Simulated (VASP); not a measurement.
All values below come from RPBE GGA, VASP's PBE PAW potentials (set 64) (plane waves; VASP 6.6.1). For the first row: Run with 520 eV cut-off, 9×9×9 Γ-centred mesh, first-order Methfessel-Paxton smearing of 0.10 eV, potentials Sn_d.

```csv
system,energy (eV/atom)
Sn (diamond),-3.5168
Sn atom,-0.7431
```

Atoms are spin-polarised in a large box without symmetry, with the spin fixed by Hund's rule, and may not be in the lowest state of each functional; no zero-point energy is added. Spin–orbit coupling is left out; it would lower the free Sn atom more than the solid, and so reduce the cohesive energy.

Problem. What is the cohesive energy per atom of Sn?

Solution. The references average (2×(-0.7431))/2 = -0.7431 eV, so the cohesive energy is -0.7431 − (-3.5168) = 2.774 eV/atom. Measured: 3.160 eV/atom at 0 K (as given by Daniel Mejia-Rodriguez et al., Physical Review B (2018), arXiv:1807.09216; static lattice: zero-point vibration energy added).

The compound is Sn in the diamond structure, grey tin, stable below 13 °C.
